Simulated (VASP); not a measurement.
# ZnO (zincite): formation energy of a vacancy on the O site, part 4 of 8

How easily does a vacancy on the O site form in ZnO (zincite)? The host is relaxed first, then a supercell is run with and without the defect. The start is a cell from a database of measured crystal structures.

VASP 6.6.1, plane waves and PAW; the level of theory is named at each step.

So far. Step 2 (Relaxing the host crystal): The run ended after 6 ionic steps, 0.001 eV below its first step, once forces and stress met EDIFFG = -0.02.

## 4. The perfect supercell

Level of this step: PBEsol; plane waves and PAW (Zn, O) (VASP).

System of this step: ZnO (zincite). The cell holds 72 atoms: 36 Zn and 36 O. Cell: a = 9.720 Å, b = 9.720 Å, c = 10.441 Å, α = 90.0°, β = 90.0°, γ = 120.0°. It derives from ZnO (zincite).

The same cell, mesh and cutoff without the defect give the energy to subtract and, in a gapped host, the band edges to count from, so that most errors cancel.

INCAR reads:

```
SYSTEM = ZnO
PREC = Normal
ENCUT = 400
EDIFF = 1E-05
NELM = 120
ISMEAR = 0
SIGMA = 0.05
LREAL = Auto
ALGO = Fast
GGA = PS
NBANDS = 376
LORBIT = 11
LWAVE = .FALSE.
LCHARG = .FALSE.
NCORE = 8
```

POSCAR reads:

```
ZnO
1.0
    9.7202283798      0.0000000000      0.0000000000
   -4.8601141899      8.4179647074      0.0000000000
    0.0000000000      0.0000000000     10.4408681818
Zn O
36 36
Direct
    0.2222222222      0.1111111111      0.4997829873
    0.2222222222      0.1111111111      0.9997829873
    0.2222222222      0.4444444444      0.4997829873
    0.2222222222      0.4444444444      0.9997829873
    0.2222222222      0.7777777778      0.4997829873
    0.2222222222      0.7777777778      0.9997829873
    0.5555555556      0.1111111111      0.4997829873
    0.5555555556      0.1111111111      0.9997829873
    0.5555555556      0.4444444444      0.4997829873
    0.5555555556      0.4444444444      0.9997829873
    0.5555555556      0.7777777778      0.4997829873
    0.5555555556      0.7777777778      0.9997829873
    0.8888888889      0.1111111111      0.4997829873
    0.8888888889      0.1111111111      0.9997829873
    0.8888888889      0.4444444444      0.4997829873
    0.8888888889      0.4444444444      0.9997829873
    0.8888888889      0.7777777778      0.4997829873
    0.8888888889      0.7777777778      0.9997829873
    0.1111111111      0.2222222222      0.2497829873
    0.1111111111      0.2222222222      0.7497829873
    0.1111111111      0.5555555556      0.2497829873
    0.1111111111      0.5555555556      0.7497829873
    0.1111111111      0.8888888889      0.2497829873
    0.1111111111      0.8888888889      0.7497829873
    0.4444444444      0.2222222222      0.2497829873
    0.4444444444      0.2222222222      0.7497829873
    0.4444444444      0.5555555556      0.2497829873
    0.4444444444      0.5555555556      0.7497829873
    0.4444444444      0.8888888889      0.2497829873
    0.4444444444      0.8888888889      0.7497829873
    0.7777777778      0.2222222222      0.2497829873
    0.7777777778      0.2222222222      0.7497829873
    0.7777777778      0.5555555556      0.2497829873
    0.7777777778      0.5555555556      0.7497829873
    0.7777777778      0.8888888889      0.2497829873
    0.7777777778      0.8888888889      0.7497829873
    0.1111111111      0.2222222222      0.4397220127
    0.1111111111      0.2222222222      0.9397220127
    0.1111111111      0.5555555556      0.4397220127
    0.1111111111      0.5555555556      0.9397220127
    0.1111111111      0.8888888889      0.4397220127
    0.1111111111      0.8888888889      0.9397220127
    0.4444444444      0.2222222222      0.4397220127
    0.4444444444      0.2222222222      0.9397220127
    0.4444444444      0.5555555556      0.4397220127
    0.4444444444      0.5555555556      0.9397220127
    0.4444444444      0.8888888889      0.4397220127
    0.4444444444      0.8888888889      0.9397220127
    0.7777777778      0.2222222222      0.4397220127
    0.7777777778      0.2222222222      0.9397220127
    0.7777777778      0.5555555556      0.4397220127
    0.7777777778      0.5555555556      0.9397220127
    0.7777777778      0.8888888889      0.4397220127
    0.7777777778      0.8888888889      0.9397220127
    0.2222222222      0.1111111111      0.1897220127
    0.2222222222      0.1111111111      0.6897220127
    0.2222222222      0.4444444444      0.1897220127
    0.2222222222      0.4444444444      0.6897220127
    0.2222222222      0.7777777778      0.1897220127
    0.2222222222      0.7777777778      0.6897220127
    0.5555555556      0.1111111111      0.1897220127
    0.5555555556      0.1111111111      0.6897220127
    0.5555555556      0.4444444444      0.1897220127
    0.5555555556      0.4444444444      0.6897220127
    0.5555555556      0.7777777778      0.1897220127
    0.5555555556      0.7777777778      0.6897220127
    0.8888888889      0.1111111111      0.1897220127
    0.8888888889      0.1111111111      0.6897220127
    0.8888888889      0.4444444444      0.1897220127
    0.8888888889      0.4444444444      0.6897220127
    0.8888888889      0.7777777778      0.1897220127
    0.8888888889      0.7777777778      0.6897220127
```

KPOINTS reads:

```
Automatic mesh
0
Gamma
2 2 1
0 0 0
```

PAW data sets: Zn and O (PBE family, release 64).

Run with:

```sh
$ mpirun -np 8 vasp_std
```

Output:

```text
[banner, memory and clock lines left out]
running    8 mpi-ranks, on    1 nodes
 distrk:  each k-point on    8 cores,    1 groups
 distr:  one band on    8 cores,    1 groups

 POSCAR found type information on POSCAR ZnO
 POSCAR found :  2 types and      72 ions
 [... a notice as in an earlier step ...]

 [... a notice as in an earlier step ...]

 LDA part: xc-table for (Slater+PW92), standard interpolation
 POSCAR, INCAR and KPOINTS ok, starting setup
 FFT: planning ... GRIDC
 FFT: planning ... GRID_SOFT
 FFT: planning ... GRID
 WAVECAR not read
 entering main loop
       N       E                     dE             d eps       ncg     rms          rms(c)
DAV:   1     0.837719003841E+04    0.83772E+04   -0.23677E+05  1504   0.212E+03
DAV:   2     0.163255712786E+04   -0.67446E+04   -0.64710E+04  1504   0.601E+02
DAV:   3    -0.161323348858E+03   -0.17939E+04   -0.17178E+04  1528   0.257E+02
DAV:   4    -0.391554066505E+03   -0.23023E+03   -0.22648E+03  1680   0.973E+01
DAV:   5    -0.399083762914E+03   -0.75297E+01   -0.74742E+01  1632   0.182E+01    0.593E+01
RMM:   6    -0.349182748237E+03    0.49901E+02   -0.19860E+02  1637   0.223E+01    0.455E+01
RMM:   7    -0.350291209683E+03   -0.11085E+01   -0.32549E+01  1710   0.128E+01    0.183E+01
RMM:   8    -0.349820940025E+03    0.47027E+00   -0.59159E+00  1694   0.518E+00    0.123E+01
RMM:   9    -0.349766780104E+03    0.54160E-01   -0.19645E+00  1704   0.367E+00    0.167E+00
RMM:  10    -0.349730026545E+03    0.36754E-01   -0.63068E-01  1743   0.108E+00    0.660E-01
RMM:  11    -0.349738430932E+03   -0.84044E-02   -0.91136E-02  1725   0.645E-01    0.353E-01
RMM:  12    -0.349741972875E+03   -0.35419E-02   -0.27962E-02  1756   0.206E-01    0.265E-01
RMM:  13    -0.349740691555E+03    0.12813E-02   -0.16363E-02  1718   0.193E-01    0.162E-01
RMM:  14    -0.349741011367E+03   -0.31981E-03   -0.32216E-03  1784   0.772E-02    0.149E-01
RMM:  15    -0.349740723965E+03    0.28740E-03   -0.91199E-04  1716   0.631E-02    0.365E-02
RMM:  16    -0.349740733442E+03   -0.94772E-05   -0.25151E-04  1625   0.268E-02    0.196E-02
RMM:  17    -0.349740739196E+03   -0.57542E-05   -0.35398E-05  1234   0.102E-02
   1 F= -.34974074E+03 E0= -.34974074E+03  d E =-.949498E-16
```

Wall time 74 s (8 MPI ranks of AMD EPYC 7R43, shared host); peak memory 1.2 GiB; 9.7 min of CPU time.

Parts of OUTCAR (step 4):

```text
  LATTYP: Found a hexagonal cell.
 ALAT       =     9.7202283798
 C/A-ratio  =     1.0741381554

 Found      2 irreducible k-points:

   k-points           NKPTS =      2   k-points in BZ     NKDIM =      2   number of bands    NBANDS=    376

   dimension x,y,z NGX =    48 NGY =   48 NGZ =   54
   dimension x,y,z NGXF=    96 NGYF=   96 NGZF=  108

   ENCUT  =  400.0 eV  29.40 Ry    5.42 a.u.  15.85 15.85 17.03*2*pi/ulx,y,z

   NELECT =     648.0000    total number of electrons

 E-fermi :   1.3690

 k-point     1 :       0.0000    0.0000    0.0000
  band No.  band energies     occupation
    ...
    320       0.6837      2.00000
    321       0.6837      2.00000
    322       0.9955      2.00000
    323       1.0830      2.00000
    324       1.0837      2.00000
    325       1.7578      0.00000
    326       4.4456      0.00000
    327       4.4456      0.00000
    328       5.2556      0.00000
    329       5.2556      0.00000
    ...

 k-point     2 :       0.5000    0.0000    0.0000
  band No.  band energies     occupation
    ...
    320       0.4449      2.00000
    321       0.8040      2.00000
    322       0.8040      2.00000
    323       0.8843      2.00000
    324       0.8843      2.00000
    325       3.2623      0.00000
    326       3.2623      0.00000
    327       4.8270      0.00000
    328       4.8270      0.00000
    329       5.1807      0.00000
    ...

  Total      -24.5722939    -24.5722939    -26.9046599      0.0000000     -0.0000000      0.0000000
  in kB      -46.0825073    -46.0825073    -50.4565912      0.0000000     -0.0000000      0.0000000
  external PRESSURE =     -47.5405353 kB  Pullay stress =       0.0000000 kB

  energy-cutoff  :      400.00
  volume of cell :      854.32
      direct lattice vectors                 reciprocal lattice vectors
     9.720228380  0.000000000  0.000000000     0.102878241  0.059396780  0.000000000
    -4.860114190  8.417964707  0.000000000     0.000000000  0.118793561  0.000000000
     0.000000000  0.000000000 10.440868182     0.000000000  0.000000000  0.095777476

 POSITION                                       TOTAL-FORCE (eV/Angst)
 -----------------------------------------------------------------------------------
      1.62004      0.93533      5.21817        -0.000000     -0.000000      0.015327
      1.62004      0.93533     10.43860        -0.000000     -0.000000      0.015327
      0.00000      3.74132      5.21817         0.000000     -0.000000      0.015327
      0.00000      3.74132     10.43860        -0.000000     -0.000000      0.015327
     -1.62004      6.54731      5.21817        -0.000000     -0.000000      0.015327
     -1.62004      6.54731     10.43860         0.000000     -0.000000      0.015327
      4.86011      0.93533      5.21817        -0.000000     -0.000000      0.015327
      4.86011      0.93533     10.43860        -0.000000     -0.000000      0.015327
      3.24008      3.74132      5.21817         0.000000     -0.000000      0.015327
      3.24008      3.74132     10.43860        -0.000000     -0.000000      0.015327
      1.62004      6.54731      5.21817        -0.000000     -0.000000      0.015327
      1.62004      6.54731     10.43860         0.000000     -0.000000      0.015327
      8.10019      0.93533      5.21817         0.000000     -0.000000      0.015327
      8.10019      0.93533     10.43860         0.000000     -0.000000      0.015327
      6.48015      3.74132      5.21817         0.000000     -0.000000      0.015327
      6.48015      3.74132     10.43860        -0.000000     -0.000000      0.015327
      4.86011      6.54731      5.21817        -0.000000     -0.000000      0.015327
      4.86011      6.54731     10.43860         0.000000     -0.000000      0.015327
      0.00000      1.87066      2.60795         0.000000      0.000000      0.015327
      0.00000      1.87066      7.82839         0.000000      0.000000      0.015327
     -1.62004      4.67665      2.60795        -0.000000      0.000000      0.015327
     -1.62004      4.67665      7.82839         0.000000      0.000000      0.015327
     -3.24008      7.48264      2.60795        -0.000000     -0.000000      0.015327
     -3.24008      7.48264      7.82839         0.000000      0.000000      0.015327
      3.24008      1.87066      2.60795         0.000000      0.000000      0.015327
      3.24008      1.87066      7.82839         0.000000      0.000000      0.015327
      1.62004      4.67665      2.60795        -0.000000      0.000000      0.015327
      1.62004      4.67665      7.82839        -0.000000      0.000000      0.015327
     -0.00000      7.48264      2.60795         0.000000     -0.000000      0.015327
     -0.00000      7.48264      7.82839         0.000000      0.000000      0.015327
      6.48015      1.87066      2.60795         0.000000      0.000000      0.015327
      6.48015      1.87066      7.82839         0.000000      0.000000      0.015327
      4.86011      4.67665      2.60795         0.000000      0.000000      0.015327
      4.86011      4.67665      7.82839         0.000000      0.000000      0.015327
      3.24008      7.48264      2.60795        -0.000000      0.000000      0.015327
      3.24008      7.48264      7.82839         0.000000      0.000000      0.015327
      0.00000      1.87066      4.59108        -0.000000      0.000000     -0.015327
      0.00000      1.87066      9.81151        -0.000000      0.000000     -0.015327
[...]
-----------------------------------------------------------------------------------
    total drift:                               -0.001543     -0.002672      0.028331

  FREE ENERGIE OF THE ION-ELECTRON SYSTEM (eV)
  ---------------------------------------------------
  free  energy   TOTEN  =      -349.7407391960 eV

  energy  without entropy=     -349.7407391960  energy(sigma->0) =     -349.74073920

 total charge
# of ion       s       p       d       tot
------------------------------------------
    1        0.463   0.498   9.903  10.864
    2        0.463   0.498   9.903  10.864
    3        0.463   0.498   9.903  10.864
    4        0.463   0.498   9.903  10.864
    5        0.463   0.498   9.903  10.864
    6        0.463   0.498   9.903  10.864
    7        0.463   0.498   9.903  10.864
    8        0.463   0.498   9.903  10.864
    9        0.463   0.498   9.903  10.864
   10        0.463   0.498   9.903  10.864
   11        0.463   0.498   9.903  10.864
   12        0.463   0.498   9.903  10.864
   13        0.463   0.498   9.903  10.864
   14        0.463   0.498   9.903  10.864
   15        0.463   0.498   9.903  10.864
   16        0.463   0.498   9.903  10.864
   17        0.463   0.498   9.903  10.864
   18        0.463   0.498   9.903  10.864
   19        0.463   0.498   9.903  10.864
   20        0.463   0.498   9.903  10.864
   21        0.463   0.498   9.903  10.864
   22        0.463   0.498   9.903  10.864
   23        0.463   0.498   9.903  10.864
   24        0.463   0.498   9.903  10.864
   25        0.463   0.498   9.903  10.864
   26        0.463   0.498   9.903  10.864
   27        0.463   0.498   9.903  10.864
   28        0.463   0.498   9.903  10.864
   29        0.463   0.498   9.903  10.864
   30        0.463   0.498   9.903  10.864
   31        0.463   0.498   9.903  10.864
   32        0.463   0.498   9.903  10.864
   33        0.463   0.498   9.903  10.864
   34        0.463   0.498   9.903  10.864
   35        0.463   0.498   9.903  10.864
   36        0.463   0.498   9.903  10.864
   37        1.569   3.454   0.000   5.023
[...]
--------------------------------------------------
tot         73.141 142.264 356.506 571.912

[... 2 parts as in an earlier step ...]

[... 3 further parts left out ...]
```

Numbers from this step:

```
electronic cycles   : 17
electrons           : 648
free energy (TOTEN) : -349.7407 eV
Fermi energy        : 1.369 eV
gap on the k-mesh   : 0.6741 eV
```

No direct gap is given, since this cell folds other wave vectors onto the zone centre.

At this cutoff and mesh the cell shows a pressure of -4.8 GPa, where the relaxation had removed it. It comes from the smaller basis, the coarser mesh or a moment that this cell holds.

The perfect cell has a gap of 0.67 eV on this mesh, with its valence-band top at 1.084 eV, and charged states follow.

(Part 4 of 8 ends here.)

[Lines on the potential files, build, host, timing and source positions are cut from VASP's logs without a mark.]

[Logs are printed without paths, hosts, clocks, repeated set-up lines and the standing remarks that a program may print on its own settings, such as how far it seeks lower states.]

[Hosts, paths, dates, database ids (printed as entryN), source tags and the programs' standing remarks are cut or masked in the printed files.]

[In band tables of VASP the shares of atoms and orbitals are scaled to a sum of 1 inside the atoms' spheres.]

[Runs that stopped without an error message from VASP are left out.]
